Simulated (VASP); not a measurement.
# HfTi (P-6m2) in VASP: further runs, part 2 of 2

VASP 6.6.1. Earlier steps stand in the parts before.

## (4) Single point, PBEsol

This run uses another cell than the first one, of 19.52 Å³/atom, 1.043 times its volume.

Input file INCAR:

```
SYSTEM = HfTi
PREC = Accurate
ENCUT = 520
EDIFF = 1E-7
ISMEAR = -1
SIGMA = 0.1
LREAL = .FALSE.
LASPH = .TRUE.
NELM = 100
ALGO = Normal
ISIF = 2
LWAVE = .FALSE.
LCHARG = .FALSE.
GGA = PS
NBANDS = 18
```

Input file KPOINTS:

```
Automatic mesh
0
G
  11 11 6
  0 0 0
```

Input file POSCAR:

```
HfTi
1.0
    3.0654349732      0.0000000000      0.0000000000
   -1.5327174866      2.6547449897      0.0000000000
    0.0000000000      0.0000000000      4.7968468892
Hf Ti
1 1
Direct
    0.6666666667      0.3333333333      0.5000000000
    0.3333333333      0.6666666667      0.0000000000
```

Potentials or basis: VASP PAW PBE potentials, release 64 (Hf_pv, Ti_sv).

Launch:

```
> cat potpaw_PBE.64/Hf_pv/POTCAR potpaw_PBE.64/Ti_sv/POTCAR > POTCAR
> mpirun -np 1 vasp_std > vasp.out
```

OUTCAR:

```text
SYSTEM = HfTi
   PREC = Accurate
   ENCUT = 520
   EDIFF = 1E-7
   ISMEAR = -1
   LREAL = .FALSE.
   LASPH = .TRUE.
   NELM = 100
   ISIF = 2
   GGA = PS

 ion  position               nearest neighbor table
   1  0.667  0.333  0.500-   2 2.98   2 2.98   2 2.98   2 2.98   2 2.98   2 2.98
   2  0.333  0.667  0.000-   1 2.98   1 2.98   1 2.98   1 2.98   1 2.98   1 2.98

  LATTYP: Found a hexagonal cell.
 ALAT       =     3.0654349732
 C/A-ratio  =     1.5648176951

  Lattice vectors:
[... 191 lines left out ...]
      3     -26.4374      2.00000
      4     -26.4374      2.00000
      5     -23.8914      2.00000
      6     -23.4409      2.00000
[... 481 lines left out ...]
      5     -23.8728      2.00000
      6     -23.8328      2.00000
[... 10 lines left out ...]
     17      10.1105      0.00000
     18      11.3210      0.00000

 [... further k-points ...]
[... 5 lines left out ...]
  --------------------------------------------------------------------------------------
  -------------------------------------------------------------------------------------
  Total       -0.3333260     -0.3333262     -0.3863584      0.0000000      0.0000000     -0.0000000
  in kB      -13.6807233    -13.6807277    -15.8573348      0.0000000      0.0000000     -0.0000000
  external PRESSURE =     -14.4062619 kB  Pullay stress =       0.0000000 kB

 VOLUME and BASIS-vectors are now :
 -----------------------------------------------------------------------------
  energy-cutoff  :      520.00
  volume of cell :       39.04
      direct lattice vectors                 reciprocal lattice vectors
     3.065434973  0.000000000  0.000000000     0.326217978  0.188342007  0.000000000
    -1.532717487  2.654744990  0.000000000     0.000000000  0.376684014  0.000000000
     0.000000000  0.000000000  4.796846889     0.000000000  0.000000000  0.208470277

 POSITION                                       TOTAL-FORCE (eV/Angst)
 -----------------------------------------------------------------------------------
      1.53272      0.88491      2.39842         0.000000      0.000000      0.000000
     -0.00000      1.76983      0.00000        -0.000000     -0.000000      0.000000
 -----------------------------------------------------------------------------------
    total drift:                                0.000000      0.000000     -0.000000

  FREE ENERGIE OF THE ION-ELECTRON SYSTEM (eV)
  ---------------------------------------------------
  free  energy   TOTEN  =       -18.7685524121 eV

  energy  without entropy=      -18.6987248242  energy(sigma->0) =      -18.73363862
```

OSZICAR:

```text
N       E                     dE             d eps       ncg     rms          rms(c)
DAV:   1     0.173377935988E+03    0.17338E+03   -0.11999E+04  2304   0.135E+03
DAV:   2    -0.465258527614E+01   -0.17803E+03   -0.17431E+03  2388   0.375E+02
DAV:   3    -0.201396526907E+02   -0.15487E+02   -0.15287E+02  4026   0.860E+01
DAV:   4    -0.208299625651E+02   -0.69031E+00   -0.68802E+00  2704   0.156E+01
DAV:   5    -0.208545894967E+02   -0.24627E-01   -0.24620E-01  3430   0.251E+00    0.590E+01
DAV:   6    -0.208499720007E+02    0.46175E-02   -0.37802E+01  2990   0.417E+01    0.142E+01
DAV:   7    -0.215957152960E+02   -0.74574E+00   -0.77147E+01  3422   0.349E+01    0.367E+01
DAV:   8    -0.189110536329E+02    0.26847E+01   -0.92950E+00  3120   0.196E+01    0.107E+01
DAV:   9    -0.187702425954E+02    0.14081E+00   -0.14038E+00  3312   0.681E+00    0.139E+00
DAV:  10    -0.187692624820E+02    0.98011E-03   -0.72808E-02  2784   0.150E+00    0.564E-01
DAV:  11    -0.187697292746E+02   -0.46679E-03   -0.30143E-02  3188   0.933E-01    0.464E-01
DAV:  12    -0.187685589463E+02    0.11703E-02   -0.12026E-02  3022   0.488E-01    0.582E-02
DAV:  13    -0.187685561551E+02    0.27912E-05   -0.16679E-04  2526   0.872E-02    0.341E-02
DAV:  14    -0.187685531580E+02    0.29971E-05   -0.18890E-05  2962   0.217E-02    0.373E-02
DAV:  15    -0.187685527081E+02    0.44987E-06   -0.79687E-06  2834   0.188E-02    0.826E-03
DAV:  16    -0.187685524012E+02    0.30691E-06   -0.34336E-06  2754   0.134E-02    0.238E-03
DAV:  17    -0.187685524121E+02   -0.10903E-07   -0.50718E-08  1404   0.178E-03
   1 F= -.18768552E+02 E0= -.18733639E+02  d E =-.698276E-01
```

stdout:

```text
POSCAR found type information on POSCAR HfTi
 POSCAR found :  2 types and       2 ions
 scaLAPACK will be used
 -----------------------------------------------------------------------------
|                                                                             |
|                                                                             |
|     You enforced a specific xc type in the INCAR file but a different       |
|     I HOPE YOU KNOW WHAT YOU ARE DOING!                                     |
|                                                                             |
 -----------------------------------------------------------------------------

 LDA part: xc-table for (Slater+PW92), standard interpolation
 POSCAR, INCAR and KPOINTS ok, starting setup
 FFT: planning ... GRIDC
 FFT: planning ... GRID_SOFT
 FFT: planning ... GRID
 WAVECAR not read
 entering main loop
```

Wall time 23 s (1 thread of Intel Xeon Platinum 8488C (Sapphire Rapids), shared host); peak memory 0.19 GiB.

Results:

* Free energy: -18.7686 eV
* Pressure: -1.4 GPa
* Band gap on the k mesh: none (metal or under the smearing width)

Caveat: the PAW data sets were made with another functional, which shifts forces and pressure a little. Spin-orbit coupling is left out, which matters for the levels of Hf.

## (5) Overview

```tsv
cell	gap on the mesh (eV)	pressure (GPa)
P-6m2, 18.72 Å³/atom	none	3.4
P-6m2, 19.12 Å³/atom	none	0.7
P-6m2, 19.52 Å³/atom	none	-1.4
```

Alike in all rows: task single point; level PBEsol; potentials or basis VASP PAW PBE potentials, release 64 (Hf_pv, Ti_sv); no spin polarisation; k mesh 11 × 11 × 6; cutoff (eV) 520; smearing fermi-dirac 0.1 eV.

Every run on the cell as given and a fine mesh finds a metal.

Caveats: the PAW data sets were made with another functional, which shifts forces and pressure a little.

Absolute energies hang on the potentials; compare differences alone.
